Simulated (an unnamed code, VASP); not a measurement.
# HgBr (Kuzminite) in two plane-wave programs

One calculation is typed for both programs; each brings its own data sets and cutoff. How far apart do they land?

Calculated with the unnamed code; plane waves, with VASP 6.6.1 beside it; single point at PBEsol.

The database entry behind the starting cell is an old determination (1926), so it need not match the best structure at ambient conditions.

## (1) Starting point

The structure is tetragonal, space group I4/mmm (No. 139). The conventional cell has a = 4.660 Å, b = 4.660 Å, c = 11.120 Å, α = 90.00°, β = 90.00°, γ = 90.00°. Hg has 5 Br at 2.57 to 3.32 Å and 1 Hg at 2.58 Å nearest. Nearest to Br lie 5 Hg at 2.57 to 3.32 Å. Farther neighbours and most contacts between anions are not listed.

## (2) the unnamed code: single point, PBEsol

The unnamed code runs on its default PAW (the set named soft_2) files.

A single point gives forces, pressure and levels at one fixed geometry, so differences don't come from the geometry; what else differs is listed under the comparison.

Input file input.yaml:

```yaml
crystal:
  lattice:
    - [-2.33, 2.33, 5.56]
    - [2.33, -2.33, 5.56]
    - [2.33, 2.33, -5.56]
  atoms:
    - { symbol: Hg, position: [0.884, 0.884, 0.0] }
    - { symbol: Hg, position: [0.116, 0.116, 0.0] }
    - { symbol: Br, position: [0.653, 0.653, 0.0] }
    - { symbol: Br, position: [0.347, 0.347, 0.0] }
hamiltonian:
  xc: pbesol
  pseudopotentials: { kind: paw }
kpoints:
  mp_grid: { grid: [6, 6, 6] }
scf:
  occupations: { method: gaussian, width: 0.05 }
  n_extra_bands: 5
output:
  forces: true
  stress: true
  eigenvalues: true
```

On the command line:

```bash
$ dft run input.yaml --threads 2 --pin off --max-ram 4608MiB --backend cpu --events-out ev --progress --plain --runs-dir out
```

Numbers of over 12 decimals in the logs are rounded to 6 here.

Log:

```text
scf.n_extra_bands = 5 over 27 filled bands (N_el = 54.0): the run solves 32 bands
Engine: dft, aarch64-unknown-linux-gnu
Pseudopotentials: kind: paw
Pseudopotential: Hg, paw, valence charge 20, recommended cutoff 420 eV (normal), Hg.paw
Pseudopotential: Br, paw, valence charge 7, recommended cutoff 420 eV (normal), Br.paw
Functional definition: PBEsol
  exchange = pbesol_x
  correlation = pbesol_c
Crystal: 4 atoms, lattice volume = 120.739 Å³
Basis set: ecut = 420 eV, 2339 PW (Γ), exchange–correlation on 90×90×90 points (8 copies of the dense FFT grid, shifted against one another)
Bands: 32, of which v1, the nominal top of the filled ones, is band 27 counted from 1 (26 counted from 0)
Symmetry: 16 space group operations
Space group: I4/mmm (ITA 139), of the structure as read, at distance tolerance 4.9e-5 Å
k-points: 30 of 216
Non-local potential: Hg, projectors of the file, l = 0: 3, l = 1: 2, l = 2: 2, l = 3: 1
Non-local potential: Br, projectors of the file, l = 0: 2, l = 1: 2, l = 2: 2
PAW form: soft (Blöchl's): semilocal exchange-correlation on the pseudo side does not see the compensation charge
PAW frozen core: Hg, regenerated for the run's functional, and the local potential with it (the file was generated under x = pbe(κ = 0.804, μ = 0.219515), c = pbe(β = 0.066725))
PAW frozen core: Br, regenerated for the run's functional, and the local potential with it (the file was generated under x = pbe(κ = 0.804, μ = 0.219515), c = pbe(β = 0.066725))
PAW one-centre angular grid: Hg, 590 points (default); XC on 64 Gauss nodes
PAW one-centre angular grid: Br, 110 points (default); XC on 64 Gauss nodes
Initial density: superposition of atomic densities (neutral atoms: chi_scale 0, normalization atom), corrected by the library's trained network
Initial wavefunctions: pseudopotential atomic-orbital guess
Functional: x = pbesol(κ = 0.804, μ = 0.123457), c = pbesol(β = 0.046)
SCF iter   1: F=—  HF=-32810.569135 eV  |F-HF|=—  |Δ(HF+E_count)|=         —  Δρ=2.33e-3  dr2=8.47e-3  ethr=1.77e-3  ⟨swp⟩=6.9  Hψ=4208  notcnv=0
preconditioner: auto → Resta (q_TF=auto, 2.386 Å⁻¹)  ε∞=5.2  [insulator: Δε(μ)=1.879 eV  Ē_g=10.183 eV  σ=0.050 eV  W_gap=1.00  n_scr=32 (ndim 8)  ℏωp=20.8 eV  f_vac=0.083  D(μ)=0.00/eV (n_scr^D=0)  ε∞_Penn≈5.2]
SCF iter   2: F=—  HF=-32810.569247 eV  |F-HF|=—  |Δ(HF+E_count)|=   1.11e-4  Δρ=1.28e-3  dr2=2.68e-3  ethr=1.57e-5  ⟨swp⟩=2.9  Hψ=1914  notcnv=0  defer=1
SCF iter   3: F=—  HF=-32810.568803 eV  |F-HF|=—  |Δ(HF+E_count)|=   4.44e-4  Δρ=3.01e-4  dr2=1.31e-4  ethr=4.97e-6  ⟨swp⟩=2.0  Hψ=1500  notcnv=0  defer=1
SCF iter   4: F=—  HF=-32810.568812 eV  |F-HF|=—  |Δ(HF+E_count)|=   8.93e-6  Δρ=1.25e-4  dr2=2.49e-5  ethr=2.43e-7  ⟨swp⟩=2.1  Hψ=1396  notcnv=0  defer=1
SCF iter   5: F=—  HF=-32810.568762 eV  |F-HF|=—  |Δ(HF+E_count)|=   5.03e-5  Δρ=2.99e-5  dr2=1.92e-6  ethr=4.61e-8  ⟨swp⟩=2.1  Hψ=1422  notcnv=0  defer=1
SCF iter   6: F=—  HF=-32810.568765 eV  |F-HF|=—  |Δ(HF+E_count)|=   3.21e-6  Δρ=9.95e-6  dr2=1.52e-7  ethr=3.56e-9  ⟨swp⟩=2.0  Hψ=1500  notcnv=0  defer=1
SCF iter   7: F=-32810.568765 eV  HF=-32810.568765 eV  |F-HF|=5.81e-9  |Δ(HF+E_count)|=   3.41e-7  Δρ=2.42e-6  dr2=6.30e-9  ethr=1.85e-10  ⟨swp⟩=9.1  Hψ=4375  notcnv=0
SCF 1 converged in 7 iterations: F = -32810.568765 eV  dr2 = 6.30e-9
  greatest PAW one-centre occupation: 1.000 electrons in one spin orbital (limit 2), on the Hg atom at site 1 (counted from 0), in its partial waves of l = 0
SCF converged after 7 iterations
Free energy (F): -32810.568765 eV
Harris-Foulkes:  -32810.568765 eV  (|F-HF|=5.81e-9)
Internal energy: -32810.568765 eV  (E = F + TS)
E sigma→0 (E₀):  -32810.568765 eV
Fermi energy:    6.799362 eV
--- Per-component energies (eV) ---
  E_band       = -1071.868247
  E_kinetic    = 1472.510115
  E_local      = -7578.034823  (includes V_loc(G=0)·N_el)
  E_nonlocal   = 294.960021
  E_hartree    = 3189.417675
  E_xc         = -958.312836
  E_vxc        = -727.611621  (∫ρ·V_xc dr)
  E_paw        = -24008.166718  (= ΣΔE_a)
  E_vpaw       = -912.533368  (= ΣTr[D̂ρ^β])
  E_aug_tail   = 0.001783  (compensation charges beyond the density's cutoff)
  E_ewald      = -5223.785826
  E_core_change = 0.841843  (= ΣΔE_core)
  E_smearing   = -0.000000  (= −TS)
  E_closure    = -0.000000  (closes the sum)
  Σ components = -32810.568765   (vs F -32810.568765, Δ=0.00e0)
--- Forces (eV/Å), atoms counted from 1 ---
  atom   1  Hg     0.00000000    -0.00000000    -0.06312857
  atom   2  Hg     0.00000000    -0.00000000     0.06312857
  atom   3  Br     0.00000000    -0.00000000     0.10492953
  atom   4  Br    -0.00000000    -0.00000000    -0.10492953
  max |Σ_I F_I| component: 1.70e-16 eV/Å
--- Stress (GPa, compression-positive) ---
       -0.335906       0.000000      -0.000000
        0.000000      -0.335906      -0.000000
        0.000000       0.000000      -0.414731
  P = ⅓ Tr σ = -0.3622 GPa (-3.622 kbar)
--- Band table (eV; the first three rows and the last of 30) ---
  k-point 0: bands = [... 23 lower, 4.1796, 4.1796, 4.5954, 4.5954, 8.9329, 11.6457, 11.6457, 12.5532, ... 1 higher]
  k-point 1: bands = [... 23 lower, 4.0259, 4.5042, 4.9512, 5.3259, 9.1061, 10.1509, 11.0097, 12.9597, ... 1 higher]
  k-point 2: bands = [... 23 lower, 3.7173, 4.2677, 4.6606, 5.2416, 9.1746, 10.5957, 10.8846, 12.2864, ... 1 higher]
  k-point 29: bands = [... 23 lower, 3.6518, 4.9045, 4.9045, 5.0341, 8.3462, 11.2872, 12.2673, 12.9846, ... 1 higher]
```

Elapsed: 3.4 s, on 2 threads of Arm Neoverse V1, shared host; peak memory 0.44 GiB; 6.7 s of CPU time.

The run ends at a pressure of -0.36 GPa, with forces up to 0.10 eV/Å.

## (3) VASP: single point, PBEsol

The same cell, functional, mesh and smearing now go to VASP, with its own data sets and cutoff.

Lines of VASP's logs that name or quote its potential files are left out.

Input file INCAR:

```
SYSTEM = HgBr
PREC = Accurate
ENCUT = 400
EDIFF = 1E-05
NELM = 100
ISMEAR = 0
SIGMA = 0.05
LREAL = .FALSE.
ALGO = Normal
GGA = PS
NBANDS = 25
LORBIT = 11
LWAVE = .FALSE.
LCHARG = .FALSE.
KPAR = 4
```

Input file POSCAR:

```
HgBr
1.0
   -2.3300000000      2.3300000000      5.5600000000
    2.3300000000     -2.3300000000      5.5600000000
    2.3300000000      2.3300000000     -5.5600000000
Hg Br
2 2
Direct
    0.8840000000      0.8840000000      0.0000000000
    0.1160000000      0.1160000000      0.0000000000
    0.6530000000      0.6530000000      0.0000000000
    0.3470000000      0.3470000000      0.0000000000
```

Input file KPOINTS:

```
Automatic mesh
0
Gamma
6 6 6
0 0 0
```

PAW data sets: Hg and Br (PBE family, release 64).

On the command line:

```bash
$ mpirun -np 4 vasp_std
```

Log:

```text
[banner, memory and clock lines left out]
running    4 mpi-ranks, on    1 nodes
 distrk:  each k-point on    1 cores,    4 groups
 distr:  one band on    1 cores,    1 groups

 POSCAR found type information on POSCAR HgBr
 POSCAR found :  2 types and       4 ions
|                                                                             |
|               ----> ADVICE to this user running VASP <----                  |
|                                                                             |
|     You enforced a specific xc type in the INCAR file but a different       |
|     [... a line on the potential file left out ...]
|     I HOPE YOU KNOW WHAT YOU ARE DOING!                                     |
|                                                                             |

 LDA part: xc-table for (Slater+PW92), standard interpolation
 POSCAR, INCAR and KPOINTS ok, starting setup
 FFT: planning ... GRIDC
 FFT: planning ... GRID_SOFT
 FFT: planning ... GRID
 WAVECAR not read
 entering main loop
       N       E                     dE             d eps       ncg     rms          rms(c)
DAV:   1     0.231132733509E+03    0.23113E+03   -0.15334E+04  1500   0.110E+03
DAV:   2     0.550706002844E+01   -0.22563E+03   -0.21981E+03  1746   0.286E+02
DAV:   3    -0.692956971328E+01   -0.12437E+02   -0.12385E+02  1733   0.663E+01
DAV:   4    -0.702124219932E+01   -0.91672E-01   -0.91620E-01  1713   0.587E+00
DAV:   5    -0.702180096974E+01   -0.55877E-03   -0.55876E-03  1720   0.455E-01    0.888E+00
DAV:   6    -0.641340361214E+01    0.60840E+00   -0.11302E+00  1926   0.128E+01    0.658E+00
DAV:   7    -0.638511184280E+01    0.28292E-01   -0.51293E-01  1622   0.417E+00    0.305E+00
DAV:   8    -0.638143687657E+01    0.36750E-02   -0.88980E-02  1654   0.301E+00    0.487E-01
DAV:   9    -0.637887146176E+01    0.25654E-02   -0.14809E-02  1675   0.138E+00    0.152E-01
DAV:  10    -0.637887409619E+01   -0.26344E-05   -0.11897E-03  1724   0.262E-01    0.603E-02
DAV:  11    -0.637887259448E+01    0.15017E-05   -0.21611E-04  1603   0.123E-01    0.347E-02
DAV:  12    -0.637887783870E+01   -0.52442E-05   -0.35667E-05  1318   0.387E-02
   1 F= -.63788778E+01 E0= -.63788778E+01  d E =-.161931E-12
```

OUTCAR, selected parts (step 3):

```text
ion  position               nearest neighbor table
   1  0.884  0.884  0.000-   3 2.57   2 2.58   4 3.32   4 3.32   4 3.32   4 3.32
   2  0.116  0.116  0.000-   4 2.57   1 2.58   3 3.32   3 3.32   3 3.32   3 3.32
   3  0.653  0.653  0.000-   1 2.57   2 3.32   2 3.32   2 3.32   2 3.32
   4  0.347  0.347  0.000-   2 2.57   1 3.32   1 3.32   1 3.32   1 3.32

  LATTYP: Found a body centered tetragonal cell.
 ALAT       =     4.6600000000
 C/A-ratio  =     2.3862660944

 Subroutine GETGRP returns: Found 16 space group operations
 (whereof 16 operations were pure point group operations)

The static configuration has the point symmetry D_4h.

 Found     30 irreducible k-points:

   k-points           NKPTS =     30   k-points in BZ     NKDIM =     30   number of bands    NBANDS=     25

   dimension x,y,z NGX =    42 NGY =   42 NGZ =   42
   dimension x,y,z NGXF=    84 NGYF=   84 NGZF=   84

   ENCUT  =  400.0 eV  29.40 Ry    5.42 a.u.  10.54 10.54 10.54*2*pi/ulx,y,z

   NELECT =      38.0000    total number of electrons

 k-points in reciprocal lattice and weights: Automatic mesh
   0.00000000  0.00000000  0.00000000       0.005
   0.16666667 -0.00000000  0.00000000       0.037
   0.33333333 -0.00000000  0.00000000       0.037
   0.50000000 -0.00000000  0.00000000       0.019
   0.16666667  0.16666667  0.00000000       0.037
   0.33333333  0.16666667  0.00000000       0.074
   0.50000000  0.16666667  0.00000000       0.074
  -0.33333333  0.16666667 -0.00000000       0.074
  -0.16666667  0.16666667  0.00000000       0.019
[...]
-0.33333333 -0.33333333  0.33333333       0.009
   0.50000000  0.50000000  0.50000000       0.005

 average (electrostatic) potential at core
       1 -41.6857       2 -41.6857       3 -64.6172       4 -64.6172

 E-fermi :   0.2944

 k-point     1 :       0.0000    0.0000    0.0000
  band No.  band energies     occupation
    ...
     15      -2.7169      2.00000
     16      -1.6128      2.00000
     17      -1.6128      2.00000
     18      -1.1922      2.00000
     19      -1.1922      2.00000
     20       3.1238      0.00000
     21       5.8593      0.00000
     22       5.8593      0.00000
     23       6.7575      0.00000
     24       7.0624      0.00000
    ...

 k-point     2 :       0.1667   -0.0000    0.0000
  band No.  band energies     occupation
    ...
     15      -2.2895      2.00000
     16      -1.5254      2.00000
     17      -1.3298      2.00000
     18      -1.0805      2.00000
     19      -0.7007      2.00000
     20       2.9855      0.00000
     21       4.7218      0.00000
     22       5.5609      0.00000
     23       6.9350      0.00000
     24       7.4134      0.00000
    ...

 k-point     3 :       0.3333   -0.0000    0.0000
  band No.  band energies     occupation
    ...
     15      -1.6392      2.00000
     16      -1.2841      2.00000
     17      -0.9500      2.00000
     18      -0.9251      2.00000
     19      -0.0603      2.00000
     20       2.8110      0.00000
     21       3.7343      0.00000
     22       5.1818      0.00000
     23       5.9620      0.00000
     24       7.4616      0.00000
    ...

  Total       -0.3096013     -0.3096013      0.2614177      0.0000000     -0.0000000      0.0000000
  in kB       -4.1083430     -4.1083430      3.4689578      0.0000000     -0.0000000      0.0000000
  external PRESSURE =      -1.5825761 kB  Pullay stress =       0.0000000 kB

  energy-cutoff  :      400.00
  volume of cell :      120.74
      direct lattice vectors                 reciprocal lattice vectors
    -2.330000000  2.330000000  5.560000000     0.000000000  0.214592275  0.089928058
     2.330000000 -2.330000000  5.560000000     0.214592275  0.000000000  0.089928058
     2.330000000  2.330000000 -5.560000000     0.214592275  0.214592275  0.000000000

 POSITION                                       TOTAL-FORCE (eV/Angst)
 -----------------------------------------------------------------------------------
      0.00000      0.00000      9.83008        -0.000000     -0.000000     -0.120203
      0.00000      0.00000      1.28992         0.000000      0.000000      0.120203
      0.00000      0.00000      7.26136        -0.000000     -0.000000      0.039589
      0.00000      0.00000      3.85864         0.000000      0.000000     -0.039589
 -----------------------------------------------------------------------------------
    total drift:                                0.000000      0.000000     -0.000000

  FREE ENERGIE OF THE ION-ELECTRON SYSTEM (eV)
  ---------------------------------------------------
  free  energy   TOTEN  =        -6.3788778387 eV

  energy  without entropy=       -6.3788778387  energy(sigma->0) =       -6.37887784

 total charge
# of ion       s       p       d       tot
------------------------------------------
    1        0.808   0.258   9.367  10.433
    2        0.808   0.258   9.367  10.433
    3        1.613   3.175   0.018   4.806
    4        1.613   3.175   0.018   4.806
--------------------------------------------------
tot          4.842   6.866  18.769  30.477

[... 3 further parts left out ...]
```

The run ends at a pressure of -0.16 GPa, with forces up to 0.12 eV/Å.

## (4) Comparison

Known differences besides the potentials themselves: the data sets hold 54 valence electrons in the unnamed code (default PAW (the set named soft_2) files) and 38 in VASP; the cutoff is 420 eV in the unnamed code and 400 eV in VASP; the unnamed code makes its cores anew for this functional, VASP keeps those of its PBE data sets; VASP leaves aspherical gradient terms in its spheres out (LASPH is not set), the unnamed code keeps them. Total energies have different zeros and are not compared.

Both answers:

```tsv
quantity	unnamed code	VASP	difference
pressure (GPa)	-0.36	-0.16	-0.20
gap on the k mesh (eV)	1.887	1.871	+0.016
```

Forces (eV/Å; atoms numbered as in POSCAR):

```tsv
atom	unnamed code x, y, z	VASP x, y, z
Hg1	0.000, 0.000, -0.063	0.000, 0.000, -0.120
Hg2	0.000, 0.000, 0.063	0.000, 0.000, 0.120
Br3	0.000, 0.000, 0.105	0.000, 0.000, 0.040
Br4	0.000, 0.000, -0.105	0.000, 0.000, -0.040
```

The forces differ by 35 meV/Å r.m.s., which is 68.6 % of the r.m.s. force of 0.05 eV/Å (both taken over all components). A gap on the mesh is an upper bound, since the band edges may lie between its points; neither run holds spin-orbit coupling, which can move the band edges of a compound of Hg.

## (5) Other set-ups

Further runs change the set-up of one program: the unnamed code's method, potentials or start, or VASP's data sets, cutoff or form of LDA. The table gives the unnamed code less VASP for each quantity, since a change that brings one quantity closer may part another.

```tsv
run	r.m.s. force difference (meV/Å)	pressure (GPa)	gap on the k mesh (eV)
as above	35	-0.20	0.016
cores kept as stored	34	-0.18	0.015
The unnamed code's larger PAW set (cutoff 1000 eV)	35	-0.20	0.013
norm-conserving potentials (cutoff 898 eV)	39	-0.26	0.0060
```

Wall times of the further runs, in the table's order: the unnamed code 3.3 s, the unnamed code 19 s and the unnamed code 12 s, on 2 threads of Arm Neoverse V1, shared host.

## (6) Outcome

| Property | Result |
| --- | --- |
| r.m.s. force difference (single point, PBEsol) | 35 meV/Å |

In words: The r.m.s. force difference is 35 meV/Å (single point, PBEsol), beyond the 12 meV/Å picked in this series as the mark of a large difference. Single point, PBEsol, norm-conserving potentials (cutoff 898 eV): the difference in pressure goes from -0.20 to -0.26 GPa; the difference in gap on the k mesh goes from 0.016 to 0.0060 eV. 2 further runs of this series are not shown here. Such differences can come from data sets, numerical settings and the points named under the comparisons, not from the functional's error against experiment.

[Lines on the potential files, build, host, timing and source positions are cut from VASP's logs without a mark.]

[Logs are printed without paths, hosts, clocks, repeated set-up lines and the standing remarks that a program may print on its own settings, such as how far it seeks lower states.]

[Hosts, paths, dates, database ids (printed as entryN), source tags and the programs' standing remarks are cut or masked in the printed files.]
